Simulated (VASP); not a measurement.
# Si (Ia-3) in VASP: further runs

Runs on Si. Level: LDA. Tasks: single point.

Everything below comes from runs of VASP 6.6.1. Logs are shortened: lines on timing, memory, paths and dates and some standing lists are left out, and cuts for length are marked.

### Step 1. Starting point

Symmetry: Ia-3, No. 206, cubic system. Conventional cell: a = 6.570 Å, b = 6.570 Å, c = 6.570 Å, α = 90.00°, β = 90.00°, γ = 90.00°. Around Si (site symmetry 3) lie 4 Si at 2.32 to 2.36 Å.

This isn't the form of Si at room conditions, which is diamond.

### Step 2. Single point, LDA

Contents of INCAR:

```
SYSTEM = Si
  PREC = Accurate
  ENCUT = 520
  EDIFF = 1E-6
  ISMEAR = -1
  SIGMA = 0.05
  LREAL = .False.
  LASPH = .True.
  NELM = 80
  ALGO = Normal
  ISIF = 2
  LWAVE = .False.
  LCHARG = .True.
  GGA = CA
  LELF = .True.
  LVHAR = .True.
  NBANDS = 26
```

Contents of KPOINTS:

```
Automatic mesh
0
Gamma
  6 6 6
  0 0 0
```

Contents of POSCAR:

```
Si
1.0
   -3.2850330385      3.2850330385      3.2850330385
    3.2850330385     -3.2850330385      3.2850330385
    3.2850330385      3.2850330385     -3.2850330385
Si
8
Direct
    0.7040419224      0.7040419224      0.7040419224
    0.5000000000      0.0000000000      0.7959580776
    0.0000000000      0.7959580776      0.5000000000
    0.7959580776      0.5000000000      0.0000000000
    0.2959580776      0.2959580776      0.2959580776
    0.5000000000      0.0000000000      0.2040419224
    0.0000000000      0.2040419224      0.5000000000
    0.2040419224      0.5000000000      0.0000000000
```

Potentials or basis: VASP PAW LDA potentials, release 64 (Si).

On the command line:

```
cat potpaw_LDA.64/Si/POTCAR > POTCAR
mpirun -np 1 vasp_std > vasp.out
```

OUTCAR:

```text
SYSTEM = Si
   PREC = Accurate
   ENCUT = 520
   EDIFF = 1E-6
   ISMEAR = -1
   LREAL = .False.
   LASPH = .True.
   NELM = 80
   ISIF = 2
   GGA = CA

 ion  position               nearest neighbor table
   1  0.704  0.704  0.704-   5 2.32   3 2.36   4 2.36   2 2.36
   2  0.500  0.000  0.796-   6 2.32   4 2.36   1 2.36   3 2.36
   3  0.000  0.796  0.500-   7 2.32   2 2.36   1 2.36   4 2.36
   4  0.796  0.500  0.000-   8 2.32   2 2.36   1 2.36   3 2.36
   5  0.296  0.296  0.296-   1 2.32   6 2.36   7 2.36   8 2.36
   6  0.500  0.000  0.204-   2 2.32   8 2.36   7 2.36   5 2.36
   7  0.000  0.204  0.500-   3 2.32   5 2.36   8 2.36   6 2.36
   8  0.204  0.500  0.000-   4 2.32   6 2.36   5 2.36   7 2.36

  LATTYP: Found a body centered cubic cell.
 ALAT       =     6.5700660770

  Lattice vectors:

 A1 = (  -3.2850330385,   3.2850330385,   3.2850330385)
 A2 = (   3.2850330385,  -3.2850330385,   3.2850330385)
 A3 = (   3.2850330385,   3.2850330385,  -3.2850330385)

Analysis of symmetry for initial positions (statically):
=====================================================================
 Subroutine PRICEL returns:
 Original cell was already a primitive cell.

 Routine SETGRP: Setting up the symmetry group for a
 body centered cubic supercell.

 Subroutine GETGRP returns: Found 24 space group operations
 (whereof  6 operations were pure point group operations)
 out of a pool of 48 trial point group operations.

The static configuration has the point symmetry S_6 .
 The point group associated with its full space group is T_h .

Analysis of symmetry for dynamics (positions and initial velocities):
=====================================================================
 Subroutine PRICEL returns:
 Original cell was already a primitive cell.

 Routine SETGRP: Setting up the symmetry group for a
 body centered cubic supercell.

 Subroutine GETGRP returns: Found 24 space group operations
 (whereof  6 operations were pure point group operations)
 out of a pool of 48 trial point group operations.

The dynamic configuration has the point symmetry S_6 .
 The point group associated with its full space group is T_h .

 Subroutine INISYM returns: Found 24 space group operations
 (whereof  6 operations are pure point group operations),
 and found     1 'primitive' translations

----------------------------------------------------------------------------------------

                                     Primitive cell

  volume of cell :     141.8010

  direct lattice vectors                    reciprocal lattice vectors
    -3.285033038  3.285033038  3.285033038     0.000000000  0.152205471  0.152205471
     3.285033038 -3.285033038  3.285033038     0.152205471  0.000000000  0.152205471
     3.285033038  3.285033038 -3.285033038     0.152205471  0.152205471  0.000000000

  length of vectors
     5.689844127  5.689844127  5.689844127     0.215251041  0.215251041  0.215251041

  position of ions in fractional coordinates (direct lattice)
     0.704041922  0.704041922  0.704041922
     0.500000000  0.000000000  0.795958078
     0.000000000  0.795958078  0.500000000
     0.795958078  0.500000000  0.000000000
     0.295958078  0.295958078  0.295958078
     0.500000000  0.000000000  0.204041922
     0.000000000  0.204041922  0.500000000
     0.204041922  0.500000000  0.000000000

  ion indices of the primitive-cell ions
   primitive index   ion index
                 1           1
                 2           2
                 3           3
                 4           4
                 5           5
                 6           6
                 7           7
                 8           8

----------------------------------------------------------------------------------------

 KPOINTS: Automatic mesh

Automatic generation of k-mesh.
 Grid dimensions read from file:
 generate k-points for:    6    6    6

 Generating k-lattice:

  Cartesian coordinates                     Fractional coordinates (reciprocal lattice)
     0.000000000  0.025367578  0.025367578     0.166666667  0.000000000  0.000000000
     0.025367578  0.000000000  0.025367578     0.000000000  0.166666667  0.000000000
     0.025367578  0.025367578  0.000000000     0.000000000  0.000000000  0.166666667

  Length of vectors
     0.035875173  0.035875173  0.035875173

  Shift w.r.t. Gamma in fractional coordinates (k-lattice)
     0.000000000  0.000000000  0.000000000

 Subroutine IBZKPT returns following result:
 ===========================================

 Found     18 irreducible k-points:

 Following reciprocal coordinates:
            Coordinates               Weight
  0.000000  0.000000  0.000000      1.000000
  0.166667  0.000000  0.000000     12.000000
  0.333333  0.000000  0.000000     12.000000
  0.500000  0.000000  0.000000      6.000000
  0.166667  0.166667  0.000000     24.000000
  0.333333  0.166667  0.000000     24.000000
[... 10 lines left out ...]
  0.500000  0.500000  0.333333     12.000000
  0.500000  0.500000  0.500000      1.000000
   k-points           NKPTS =     18   k-points in BZ     NKDIM =     18   number of bands    NBANDS=     26
   number of dos      NEDOS =    301   number of ions     NIONS =      8
   total plane-waves  NPLWV =  74088
   dimension x,y,z NGX =    42 NGY =   42 NGZ =   42
   dimension x,y,z NGXF=    84 NGYF=   84 NGZF=   84
   ions per type =               8
   NGX,Y,Z   is equivalent  to a cutoff of  12.27, 12.27, 12.27 a.u.
   NGXF,Y,Z  is equivalent  to a cutoff of  24.54, 24.54, 24.54 a.u.
 SYSTEM =  Si
   PREC   = accura    normal or accurate (medium, high low for compatibility)
   ISTART =      0    job   : 0-new  1-cont  2-samecut
   ICHARG =      2    charge: 1-file 2-atom 10-const
   ISPIN  =      1    spin polarized calculation?
   LNONCOLLINEAR =      F non collinear calculations
   LSORBIT =      F    spin-orbit coupling
   LASPH  =      T    aspherical Exc in radial PAW
   ENCUT  =  520.0 eV  38.22 Ry    6.18 a.u.  10.58 10.58 10.58*2*pi/ulx,y,z
   NELM   =     80;   NELMIN=  2; NELMDL= -5     # of ELM steps
   EDIFF  = 0.1E-05   stopping-criterion for ELM
   LREAL  =      F    real-space projection
   EDIFFG = 0.1E-04   stopping-criterion for IOM
   NSW    =      0    number of steps for IOM
   IBRION =     -1    ionic relax: 0-MD 1-quasi-New 2-CG
   NFREE  =      0    steps in history (QN), initial steepest desc. (CG)
   ISIF   =      2    stress and relaxation
   ISYM   =      2    0-nonsym 1-usesym 2-fastsym
   POTIM  = 0.5000    time-step for ionic-motion
   TEBEG  =    0.0;   TEEND  =   0.0 temperature during run
   PSTRESS=    0.0 pullay stress
   NELECT =      32.0000    total number of electrons
   NUPDOWN=      -1.0000    fix difference up-down
   EMIN   =  10.00;   EMAX   =-10.00  energy-range for DOS
   EFERMI =   0.00;   METHOD = LEGACY
   ISMEAR =    -1;   SIGMA  =   0.05  broadening in eV -4-tet -1-fermi 0-gaus
   EFERMI_NEDOS =   21; number of points for ismear=-14 and -15
   IALGO  =     38    algorithm
   IMIX   =      4    mixing-type and parameters
     AMIX     =   0.40;   BMIX     =  1.00
     AMIX_MAG =   1.60;   BMIX_MAG =  1.00
  volume/ion in A,a.u.               =      17.73       119.62
  Fermi-wavevector in a.u.,A,eV,Ry     =   0.996701  1.883493 13.516215  0.993414
  Thomas-Fermi vector in A             =   2.128808
   LORBIT       =      0    0 simple, 1 ext, 2 COOP (PROOUT), +10 PAW based schemes
   GGA     = CA    functional components
   LHFCALC =     F    Hartree Fock is set to
   AEXX    =    0.0000 exact exchange contribution
   IVDW    =     0    specifies the selected vdW correction
   LEPSILON=     F    determine dielectric tensor
   LRPA    =     F    only Hartree local field effects (RPA)
 non-spin polarized calculation
  energy-cutoff  :      520.00
  volume of cell :      141.80
 maximum number of plane-waves:      3884
   NGX = 21   NGY = 21   NGZ = 21

 number of electron      32.0000002 magnetization

 Free energy of the ion-electron system (eV)
  ---------------------------------------------------
  ext. energy  EPLUGINS =         0.00000000
  ---------------------------------------------------
  free energy    TOTEN  =       -46.70145658 eV

  energy without entropy =      -46.69400479  energy(sigma->0) =      -46.69773068

 E-fermi :   7.3680     XC(G=0): -10.2207

 val. band max:        7.2511558369   @ k =   0.5000   0.5000   0.3333
 cond. band min:       7.4391109667   @ k =   0.5000   0.5000   0.3333
 fundamental gap:      0.1879551297
 Fermi energy:         7.3680348508

 k-point     1 :       0.0000    0.0000    0.0000
  band No.  band energies     occupation
      1      -5.4979      2.00000
      2      -0.9949      2.00000
      3      -0.6323      2.00000
      4      -0.6323      2.00000
      5      -0.6323      2.00000
      6       0.8616      2.00000
[... 18 lines left out ...]
     25      12.8423      0.00000
     26      13.2323      0.00000

 k-point     2 :       0.1667    0.0000    0.0000
  band No.  band energies     occupation
      1      -5.3237      2.00000
      2      -1.5939      2.00000
      3      -1.1829      2.00000
      4      -1.0061      2.00000
      5      -0.3608      2.00000
      6       0.6056      2.00000
[... 18 lines left out ...]
     25      12.6959      0.00000
     26      12.7656      0.00000

 k-point     3 :       0.3333    0.0000    0.0000
  band No.  band energies     occupation
      1      -4.8055      2.00000
      2      -2.8316      2.00000
      3      -1.5638      2.00000
      4      -1.4577      2.00000
      5      -0.1756      2.00000
      6       0.2113      2.00000
[... 398 lines left out ...]
 k-point    17 :       0.5000    0.5000    0.3333
  band No.  band energies     occupation
      1      -3.3742      2.00000
      2      -3.3722      2.00000
      3      -2.8319      2.00000
      4      -1.5002      2.00000
      5      -0.9861      2.00000
      6      -0.9841      2.00000
[... 18 lines left out ...]
     25      11.2982      0.00000
     26      11.3874      0.00000

 k-point    18 :       0.5000    0.5000    0.5000
  band No.  band energies     occupation
      1      -2.9951      2.00000
      2      -2.9951      2.00000
      3      -2.9951      2.00000
      4      -1.6277      2.00000
      5      -1.6277      2.00000
      6      -1.6277      2.00000
[... 18 lines left out ...]
     25      11.0923      0.00000
     26      11.0923      0.00000

------------------------ aborting loop because EDIFF is reached ----------------------------------------

  FORCE on cell =-STRESS in cart. coord.  units (eV):
  Direction    XX          YY          ZZ          XY          YZ          ZX
  --------------------------------------------------------------------------------------
  -------------------------------------------------------------------------------------
  Total        0.0433156      0.0433156      0.0433156     -0.0000000      0.0000000      0.0000000
  in kB        0.4894128      0.4894128      0.4894128     -0.0000000      0.0000000      0.0000000
  external PRESSURE =       0.4894128 kB  Pullay stress =       0.0000000 kB

 VOLUME and BASIS-vectors are now :
 -----------------------------------------------------------------------------
  energy-cutoff  :      520.00
  volume of cell :      141.80
      direct lattice vectors                 reciprocal lattice vectors
    -3.285033038  3.285033038  3.285033038     0.000000000  0.152205471  0.152205471
     3.285033038 -3.285033038  3.285033038     0.152205471  0.000000000  0.152205471
     3.285033038  3.285033038 -3.285033038     0.152205471  0.152205471  0.000000000

 POSITION                                       TOTAL-FORCE (eV/Angst)
 -----------------------------------------------------------------------------------
      2.31280      2.31280      2.31280         0.005764      0.005764      0.005764
      0.97223      4.25727     -0.97223        -0.005764     -0.005764      0.005764
      4.25727     -0.97223      0.97223        -0.005764      0.005764     -0.005764
     -0.97223      0.97223      4.25727         0.005764     -0.005764     -0.005764
      0.97223      0.97223      0.97223        -0.005764     -0.005764     -0.005764
     -0.97223      2.31280      0.97223         0.005764      0.005764     -0.005764
      2.31280      0.97223     -0.97223         0.005764     -0.005764      0.005764
      0.97223     -0.97223      2.31280        -0.005764      0.005764      0.005764
 -----------------------------------------------------------------------------------
    total drift:                                0.000000      0.000000      0.000000

  FREE ENERGIE OF THE ION-ELECTRON SYSTEM (eV)
  ---------------------------------------------------
  free  energy   TOTEN  =       -46.7014565762 eV

  energy  without entropy=      -46.6940047917  energy(sigma->0) =      -46.69773068
```

Run time: 54 s. Hardware: 1 thread of Intel Xeon Platinum 8488C (Sapphire Rapids), shared host; peak memory 0.21 GiB.

Results:

```
Free energy            : -46.7015 eV
Pressure               : 0.0 GPa
Largest force          : 0.010 eV/Å
Band gap on the k mesh : none (metal or under the smearing width)
```

Forces on the atoms (eV/Å):
```
Si   0.006  0.006  0.006
Si  -0.006 -0.006  0.006
Si  -0.006  0.006 -0.006
Si   0.006 -0.006 -0.006
Si  -0.006 -0.006 -0.006
Si   0.006  0.006 -0.006
Si   0.006 -0.006  0.006
Si  -0.006  0.006  0.006
```

### Step 3. Single point, LDA

This run uses another cell than the first one, of 18.43 Å³/atom, 1.040 times its volume.

Contents of INCAR:

```
PREC     = Accurate       # precision mode
ENCUT    = 520            # plane-wave cutoff, eV
EDIFF    = 1E-7           # SCF threshold, eV
ISMEAR   = -1             # smearing method
SIGMA    = 0.05           # smearing width, eV
LREAL    = F              # projectors in reciprocal space
LASPH    = T              # aspherical terms in the spheres
NELM     = 60             # most SCF steps
ALGO     = Normal         # electronic algorithm
ISIF     = 2              # what is computed and relaxed
LWAVE    = F              # write WAVECAR
LCHARG   = F              # write CHGCAR
NBANDS   = 26             # bands
```

Contents of KPOINTS:

```
Automatic mesh
0
Gamma
  6 6 6
```

Contents of POSCAR:

```
Si
1.0
   -3.3278250000      3.3278250000      3.3278250000
    3.3278250000     -3.3278250000      3.3278250000
    3.3278250000      3.3278250000     -3.3278250000
Si
8
Direct
    0.7031140000      0.7031140000      0.7031140000
    0.5000000000      0.0000000000      0.7968860000
    0.0000000000      0.7968860000      0.5000000000
    0.7968860000      0.5000000000      0.0000000000
    0.2968860000      0.2968860000      0.2968860000
    0.5000000000      0.0000000000      0.2031140000
    0.0000000000      0.2031140000      0.5000000000
    0.2031140000      0.5000000000      0.0000000000
```

Potentials or basis: VASP PAW LDA potentials, release 64 (Si).

On the command line:

```
cat potpaw_LDA.64/Si/POTCAR > POTCAR
mpirun -np 1 vasp_std > vasp.out
```

OUTCAR:

```text
PREC = Accurate
   ENCUT = 520
   EDIFF = 1E-7
   ISMEAR = -1
   LREAL = F
   LASPH = T
   NELM = 60
   ISIF = 2

 ion  position               nearest neighbor table
   1  0.703  0.703  0.703-   5 2.34   3 2.39   4 2.39   2 2.39
   2  0.500  0.000  0.797-   6 2.34   4 2.39   1 2.39   3 2.39
   3  0.000  0.797  0.500-   7 2.34   1 2.39   4 2.39   2 2.39
   4  0.797  0.500  0.000-   8 2.34   3 2.39   1 2.39   2 2.39
   5  0.297  0.297  0.297-   1 2.34   6 2.39   7 2.39   8 2.39
   6  0.500  0.000  0.203-   2 2.34   5 2.39   8 2.39   7 2.39
   7  0.000  0.203  0.500-   3 2.34   5 2.39   8 2.39   6 2.39
[... 728 lines left out ...]
  Total       -3.2434162     -3.2434162     -3.2434162      0.0000000     -0.0000000     -0.0000000
  in kB      -35.2510317    -35.2510317    -35.2510317      0.0000000     -0.0000000     -0.0000000
  external PRESSURE =     -35.2510317 kB  Pullay stress =       0.0000000 kB

 VOLUME and BASIS-vectors are now :
 -----------------------------------------------------------------------------
  energy-cutoff  :      520.00
  volume of cell :      147.41
      direct lattice vectors                 reciprocal lattice vectors
    -3.327825000  3.327825000  3.327825000     0.000000000  0.150248285  0.150248285
     3.327825000 -3.327825000  3.327825000     0.150248285  0.000000000  0.150248285
     3.327825000  3.327825000 -3.327825000     0.150248285  0.150248285  0.000000000

 POSITION                                       TOTAL-FORCE (eV/Angst)
 -----------------------------------------------------------------------------------
      2.33984      2.33984      2.33984        -0.044299     -0.044299     -0.044299
      0.98798      4.31581     -0.98798         0.044299      0.044299     -0.044299
      4.31581     -0.98798      0.98798         0.044299     -0.044299      0.044299
     -0.98798      0.98798      4.31581        -0.044299      0.044299      0.044299
      0.98798      0.98798      0.98798         0.044299      0.044299      0.044299
     -0.98798      2.33984      0.98798        -0.044299     -0.044299      0.044299
      2.33984      0.98798     -0.98798        -0.044299      0.044299     -0.044299
      0.98798     -0.98798      2.33984         0.044299     -0.044299     -0.044299
 -----------------------------------------------------------------------------------
    total drift:                               -0.000000      0.000000     -0.000000

  FREE ENERGIE OF THE ION-ELECTRON SYSTEM (eV)
  ---------------------------------------------------
  free  energy   TOTEN  =       -46.6402970650 eV

  energy  without entropy=      -46.6345506017  energy(sigma->0) =      -46.63742383
```

OSZICAR:

```text
N       E                     dE             d eps       ncg     rms          rms(c)
DAV:   1     0.580096606530E+02    0.58010E+02   -0.12287E+04   936   0.103E+03
DAV:   2    -0.424121825748E+02   -0.10042E+03   -0.92278E+02  1128   0.147E+02
DAV:   3    -0.474177748290E+02   -0.50056E+01   -0.48860E+01  1246   0.299E+01
DAV:   4    -0.475000678674E+02   -0.82293E-01   -0.82066E-01  1198   0.477E+00
DAV:   5    -0.475016850365E+02   -0.16172E-02   -0.16146E-02  1240   0.609E-01    0.955E+00
DAV:   6    -0.468564464625E+02    0.64524E+00   -0.40950E-01  1158   0.267E+00    0.560E+00
DAV:   7    -0.466465471985E+02    0.20990E+00   -0.55416E-01  1214   0.297E+00    0.710E-01
DAV:   8    -0.466407095211E+02    0.58377E-02   -0.85929E-02  1124   0.140E+00    0.441E-01
DAV:   9    -0.466410469196E+02   -0.33740E-03   -0.50389E-03  1168   0.375E-01    0.186E-01
DAV:  10    -0.466403188891E+02    0.72803E-03   -0.10637E-03  1114   0.169E-01    0.539E-02
DAV:  11    -0.466403032167E+02    0.15672E-04   -0.43442E-04  1210   0.826E-02    0.385E-02
DAV:  12    -0.466403024463E+02    0.77034E-06   -0.35253E-05  1158   0.284E-02    0.342E-02
DAV:  13    -0.466402999418E+02    0.25046E-05   -0.16360E-06  1186   0.596E-03    0.154E-02
DAV:  14    -0.466402971281E+02    0.28137E-05   -0.46912E-06  1162   0.966E-03    0.949E-03
DAV:  15    -0.466402970669E+02    0.61238E-07   -0.13271E-06  1184   0.476E-03    0.346E-03
DAV:  16    -0.466402970650E+02    0.18863E-08   -0.27645E-08   548   0.877E-04
   1 F= -.46640297E+02 E0= -.46637424E+02  d E =-.574646E-02
```

stdout:

```text
POSCAR found type information on POSCAR Si
 POSCAR found :  1 types and       8 ions
 scaLAPACK will be used
 LDA part: xc-table for (Slater(with rela. corr.)+CA(PZ))
 , standard interpolation
 POSCAR, INCAR and KPOINTS ok, starting setup
 FFT: planning ... GRIDC
 FFT: planning ... GRID_SOFT
 FFT: planning ... GRID
 WAVECAR not read
 entering main loop
```

Wall time 68 s (1 thread of Intel Xeon Platinum 8488C (Sapphire Rapids), shared host); peak memory 0.25 GiB.

Results:

```
Free energy            : -46.6403 eV
Pressure               : -3.5 GPa
Largest force          : 0.077 eV/Å
Band gap on the k mesh : none (metal or under the smearing width)
```

Forces in eV/Å, atoms in the order of the input:
```
Si  -0.044 -0.044 -0.044
Si   0.044  0.044 -0.044
Si   0.044 -0.044  0.044
Si  -0.044  0.044  0.044
Si   0.044  0.044  0.044
Si  -0.044 -0.044  0.044
Si  -0.044  0.044 -0.044
Si   0.044 -0.044 -0.044
```
